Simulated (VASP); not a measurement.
# SiO2 (I-42d) in VASP: single point with PBE0

Aim: the single point of SiO2 with PBE0.

Program: VASP 6.6.1. These are calculated values, not measurements. Logs are shortened: lines on timing, memory, paths and dates and some standing lists are left out, and cuts for length are marked.

## 1. The cell of the first run

The structure is tetragonal, space group I-42d (No. 122). The conventional cell has a = 4.748 Å, b = 4.748 Å, c = 7.488 Å, α = 90.00°, β = 90.00°, γ = 90.00°. Si (site symmetry -4) has 4 O at 1.62 Å within 2.2 Å. O (site symmetry 2) has 2 Si at 1.62 Å within 2.2 Å.

## 2. Single point, PBE0

POSCAR reads:

```
SiO2
1.0
   -2.3740500000      2.3740500000      3.7440000000
    2.3740500000     -2.3740500000      3.7440000000
    2.3740500000      2.3740500000     -3.7440000000
Si O
2 4
Direct
    0.0000000000      0.0000000000      0.0000000000
    0.7500000000      0.2500000000      0.5000000000
    0.9983800000      0.6250000000      0.8733800000
    0.3750000000      0.2483800000      0.3733800000
    0.7516200000      0.1250000000      0.1266200000
    0.8750000000      0.0016200000      0.6266200000
```

INCAR.step1 reads:

```
PREC = Accurate
ENCUT = 520
EDIFF = 1E-5
ISMEAR = 0
SIGMA = 0.01
LREAL = F
LASPH = T
NELM = 80
ALGO = Normal
ISIF = 2
LWAVE = T
LCHARG = F
NBANDS = 25
GGA = PE
LUSENCCL = F
```

INCAR.step2 reads:

```
PREC = Accurate
ENCUT = 520
EDIFF = 1E-7
ISMEAR = 0
SIGMA = 0.01
LREAL = F
LASPH = T
NELM = 80
ALGO = Normal
ISIF = 2
LWAVE = F
LCHARG = F
GGA = PE
LHFCALC = T
AEXX = 0.25
PRECFOCK = Fast
NBANDS = 25
ISTART = 1
LUSENCCL = F
```

KPOINTS reads:

```
regular mesh
0
Gamma
  4 4 4
```

Potentials or basis: VASP PAW PBE potentials, release 64 (Si, O).

Command:

```console
$ cat potpaw_PBE.64/Si/POTCAR potpaw_PBE.64/O/POTCAR > POTCAR
$ cp INCAR.step1 INCAR
$ mpirun -np 1 vasp_std > vasp.out
$ cp INCAR.step2 INCAR
$ mpirun -np 1 vasp_std > vasp.out
```

OUTCAR:

```text
PREC = Accurate
   ENCUT = 520
   EDIFF = 1E-7
   ISMEAR = 0
   LREAL = F
   LASPH = T
   NELM = 80
   ISIF = 2
   GGA = PE
   LHFCALC = T
   AEXX = 0.25
   PRECFOCK = Fast
   ISTART = 1

 ion  position               nearest neighbor table
   1  0.000  0.000  0.000-   3 1.62   4 1.62   5 1.62   6 1.62   2 3.02   2 3.02   2 3.02   2 3.02

   2  0.750  0.250  0.500-   3 1.62   4 1.62   5 1.62   6 1.62   1 3.02   1 3.02   1 3.02   1 3.02

   3  0.998  0.625  0.873-   1 1.62   2 1.62
   4  0.375  0.248  0.373-   1 1.62   2 1.62
   5  0.752  0.125  0.127-   1 1.62   2 1.62
   6  0.875  0.002  0.627-   1 1.62   2 1.62

  LATTYP: Found a body centered tetragonal cell.
 ALAT       =     4.7481000000
 C/A-ratio  =     1.5770518734

  Lattice vectors:

 A1 = (  -2.3740500000,   2.3740500000,   3.7440000000)
 A2 = (   2.3740500000,  -2.3740500000,   3.7440000000)
 A3 = (   2.3740500000,   2.3740500000,  -3.7440000000)

Analysis of symmetry for initial positions (statically):
=====================================================================
 Subroutine PRICEL returns:
 Original cell was already a primitive cell.

 Routine SETGRP: Setting up the symmetry group for a
 body centered tetragonal supercell.

 Subroutine GETGRP returns: Found  8 space group operations
 (whereof  4 operations were pure point group operations)
 out of a pool of 16 trial point group operations.

The static configuration has the point symmetry S_4 .
 The point group associated with its full space group is D_2d.

Analysis of symmetry for dynamics (positions and initial velocities):
=====================================================================
 Subroutine PRICEL returns:
 Original cell was already a primitive cell.

 Routine SETGRP: Setting up the symmetry group for a
 body centered tetragonal supercell.

 Subroutine GETGRP returns: Found  8 space group operations
 (whereof  4 operations were pure point group operations)
 out of a pool of 16 trial point group operations.

The dynamic configuration has the point symmetry S_4 .
 The point group associated with its full space group is D_2d.

 Subroutine INISYM returns: Found  8 space group operations
[... 98 lines left out ...]
   NFREE  =      0    steps in history (QN), initial steepest desc. (CG)
   ISIF   =      2    stress and relaxation
   ISYM   =      3    0-nonsym 1-usesym 2-fastsym
   POTIM  = 0.5000    time-step for ionic-motion
   TEBEG  =    0.0;   TEEND  =   0.0 temperature during run
   PSTRESS=    0.0 pullay stress
   NELECT =      32.0000    total number of electrons
   NUPDOWN=      -1.0000    fix difference up-down
   EMIN   =  10.00;   EMAX   =-10.00  energy-range for DOS
   EFERMI =   0.00;   METHOD = LEGACY
   ISMEAR =     0;   SIGMA  =   0.01  broadening in eV -4-tet -1-fermi 0-gaus
   EFERMI_NEDOS =   21; number of points for ismear=-14 and -15
   IALGO  =     38    algorithm
   IMIX   =      1    mixing-type and parameters
     AMIX     =   0.40;   BMIX     =  1.00
     AMIX_MAG =   1.60;   BMIX_MAG =  1.00
  volume/ion in A,a.u.               =      14.07        94.93
  Fermi-wavevector in a.u.,A,eV,Ry     =   1.184858  2.239057 19.101062  1.403888
  Thomas-Fermi vector in A             =   2.321064
   LORBIT       =      0    0 simple, 1 ext, 2 COOP (PROOUT), +10 PAW based schemes
   GGA     = PE    functional components
   LHFCALC =     T    Hartree Fock is set to
   PRECFOCK=fast      Normal, Fast or Accurate (Low or Medium for compatibility)
   ENCUT4O =  -1.0   cutoff for four orbital integrals eV
   NKREDX  =     1    reduce k-point grid by
   NKREDY  =     1    reduce k-point grid by
   NKREDZ  =     1    reduce k-point grid by
   AEXX    =    0.2500 exact exchange contribution
   HFSCREEN=    0.0000 screening length (either q_TF or 0.3 A-1)
   HFSCREENC=   0.0000 screening length for correlation (either q_TF or 0.3 A-1)
   ENCUTFOCK=  -1.0 apply spherical cutoff to Coloumb kernel
   IVDW    =     0    specifies the selected vdW correction
   LEPSILON=     F    determine dielectric tensor
   LRPA    =     F    only Hartree local field effects (RPA)
 non-spin polarized calculation
 Gauss-broadening in eV      SIGMA  =   0.01
  energy-cutoff  :      520.00
  volume of cell :       84.41
 maximum number of plane-waves:      2317
 NGX is ok and might be reduce to    40
  NGX = 24; NGY = 24; NGZ = 24

 number of electron      32.0000012 magnetization

 Free energy of the ion-electron system (eV)
  ---------------------------------------------------
  ext. energy  EPLUGINS =         0.00000000
  ---------------------------------------------------
  free energy    TOTEN  =       -61.47915056 eV

  energy without entropy =      -61.47915056  energy(sigma->0) =      -61.47915056

 E-fermi :  -1.8078     XC(G=0):  -6.6862

 val. band max:       -1.8900636422   @ k =   0.0000   0.0000   0.0000
 cond. band min:       6.7589197258   @ k =   0.0000   0.0000   0.0000
 fundamental gap:      8.6489833679
 Fermi energy:        -1.8077979727

 k-point     1 :       0.0000    0.0000    0.0000
  band No.  band energies     occupation
      1     -22.5460      2.00000
      2     -20.3227      2.00000
      3     -20.3055      2.00000
      4     -20.3055      2.00000
      5     -11.1262      2.00000
      6      -7.3847      2.00000
[... 353 lines left out ...]
     24      14.7075      0.00000
     25      14.7219      0.00000

------------------------ aborting loop because EDIFF is reached ----------------------------------------

  FORCE on cell =-STRESS in cart. coord.  units (eV):
  Direction    XX          YY          ZZ          XY          YZ          ZX
  --------------------------------------------------------------------------------------
  -------------------------------------------------------------------------------------
  Total       -0.3961563     -0.3961563     -1.4257574      0.0000000      0.0000000      0.0000000
  in kB       -7.5197196     -7.5197196    -27.0632938      0.0000000      0.0000000      0.0000000
  external PRESSURE =     -14.0342443 kB  Pullay stress =       0.0000000 kB

 VOLUME and BASIS-vectors are now :
 -----------------------------------------------------------------------------
  energy-cutoff  :      520.00
  volume of cell :       84.41
      direct lattice vectors                 reciprocal lattice vectors
    -2.374050000  2.374050000  3.744000000     0.000000000  0.210610560  0.133547009
     2.374050000 -2.374050000  3.744000000     0.210610560  0.000000000  0.133547009
     2.374050000  2.374050000 -3.744000000     0.210610560  0.210610560  0.000000000

 POSITION                                       TOTAL-FORCE (eV/Angst)
 -----------------------------------------------------------------------------------
      0.00000      0.00000      0.00000        -0.000000      0.000000      0.000000
      0.00000      2.37405      1.87200         0.000000     -0.000000      0.000000
      1.18702      2.95987      2.80800         0.000000     -0.290121     -0.000000
      0.58582      1.18702      0.93600        -0.290121      0.000000     -0.000000
     -1.18702      1.78823      2.80800         0.000000      0.290121      0.000000
     -0.58582      3.56107      0.93600         0.290121      0.000000      0.000000
 -----------------------------------------------------------------------------------
    total drift:                                0.000004     -0.000001      0.000003

  FREE ENERGIE OF THE ION-ELECTRON SYSTEM (eV)
  ---------------------------------------------------
  free  energy   TOTEN  =       -61.4791505561 eV

  energy  without entropy=      -61.4791505561  energy(sigma->0) =      -61.47915056
```

It took 24 min on 1 × NVIDIA H100 80GB with 1 thread of AMD EPYC 7R13 (Zen 3), shared host; peak memory 1.2 GiB.

Results:

* Free energy: -61.4792 eV
* Pressure: -1.4 GPa
* Largest force: 0.290 eV/Å
* Band gap on the k mesh: 8.65 eV

Forces on the atoms (eV/Å):
```
Si   0.000  0.000  0.000
Si   0.000  0.000  0.000
O    0.000 -0.290  0.000
O   -0.290  0.000  0.000
O    0.000  0.290  0.000
O    0.290  0.000  0.000
```

Stress tensor (GPa, compression positive):
```
-0.75  0.00  0.00
 0.00 -0.75  0.00
 0.00  0.00 -2.71
```

Levels at points of the mesh, in eV from the valence-band top:
| k point | band 14 | band 15 | band 16 | band 17 | band 18 | band 19 |
| --- | --- | --- | --- | --- | --- | --- |
| (0.00, 0.00, 0.00) | -1.10 | 0.00 | 0.00 | 8.65 | 11.43 | 14.27 |
| (0.50, 0.00, 0.00) | -0.70 | -0.29 | -0.19 | 11.21 | 11.90 | 12.80 |
| (0.50, 0.50, 0.00) | -0.79 | -0.24 | -0.24 | 12.25 | 12.25 | 13.04 |
| (0.50, 0.50, 0.50) | -1.59 | -0.11 | -0.11 | 11.76 | 11.76 | 12.51 |

Caveat: the PAW data sets were made with another functional, which shifts forces and pressure a little.
